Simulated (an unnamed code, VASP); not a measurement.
## Two plane-wave programs on Rb2Pd

File INCAR:

```
SYSTEM = Rb2Pd
ALGO     = Normal         ! electronic algorithm
EDIFF    = 1E-6           ! SCF threshold, eV
ENCUT    = 520            ! plane-wave cutoff, eV
GGA      = PS             ! functional
ISIF     = 2              ! what is computed and relaxed
ISMEAR   = 0              ! smearing method
LASPH    = .TRUE.         ! aspherical terms in the spheres
LCHARG   = .FALSE.        ! write CHGCAR
LREAL    = .FALSE.        ! projectors in reciprocal space
LWAVE    = .FALSE.        ! write WAVECAR
NBANDS   = 21             ! bands
NELM     = 100            ! most SCF steps
PREC     = Accurate       ! precision mode
SIGMA    = 0.1            ! smearing width, eV
```

KPOINTS

```
k-points
0
G
  6 6 6
  0 0 0
```

Contents of POSCAR:

```
Rb2Pd
1.0
    5.4664429249      0.0000000000      0.0000000000
   -2.7332214625      4.7340784414      0.0000000000
    0.0000000000      0.0000000000      3.7429265317
Rb Pd
2 1
Direct
    0.3333333333      0.6666666667      0.5000000000
    0.6666666667      0.3333333333      0.5000000000
    0.0000000000      0.0000000000      0.0000000000
```

Input for the unnamed code:

```yaml
crystal:
  lattice:
    - [5.4664429249, 0.0, 0.0]
    - [-2.7332214625, 4.7340784414, 0.0]
    - [0.0, 0.0, 3.7429265317]
  atoms:
    - { symbol: Rb, position: [0.3333333333, 0.6666666667, 0.5] }
    - { symbol: Rb, position: [0.6666666667, 0.3333333333, 0.5] }
    - { symbol: Pd, position: [0.0, 0.0, 0.0] }
basis:
  ecutwfc: 420
kpoints:
  mp_grid: { grid: [6, 6, 6] }
hamiltonian:
  xc: pbesol
scf:
  occupations: { method: gaussian, width: 0.1 }
output:
  forces: true
  stress: true
  eigenvalues: true
```

Alike in both runs: task single point; functional PBEsol; k mesh 6 × 6 × 6; occupations gaussian, width 0.1 eV; no spin polarisation.

|  | VASP | unnamed code |
| --- | --- | --- |
| version | VASP 6.6.1 | unnamed code |
| potentials or method | VASP PAW PBE potentials, release 64 (Rb_sv, Pd), cutoff 520 eV | scalar-relativistic, plane waves, PAW |
| valence electrons in the cell | 28 | 36 |

|  | VASP | unnamed code | unnamed code less VASP |
| --- | --- | --- | --- |
| gap on the k mesh at the Fermi level (eV) | none | none | - |
| pressure (GPa) | 0.5 | 0.5 | -0.07 |
| traceless stress, the component that is largest in VASP (GPa) | -1.42 | -1.38 | +0.047 |

VASP's potentials were made for PBE, not for PBEsol. A gap of «none» marks a metal or a gap that the smearing closes. VASP's potentials hold 28 valence electrons a cell and the unnamed code's 36, so a difference there can come from the potentials and not from the codes.
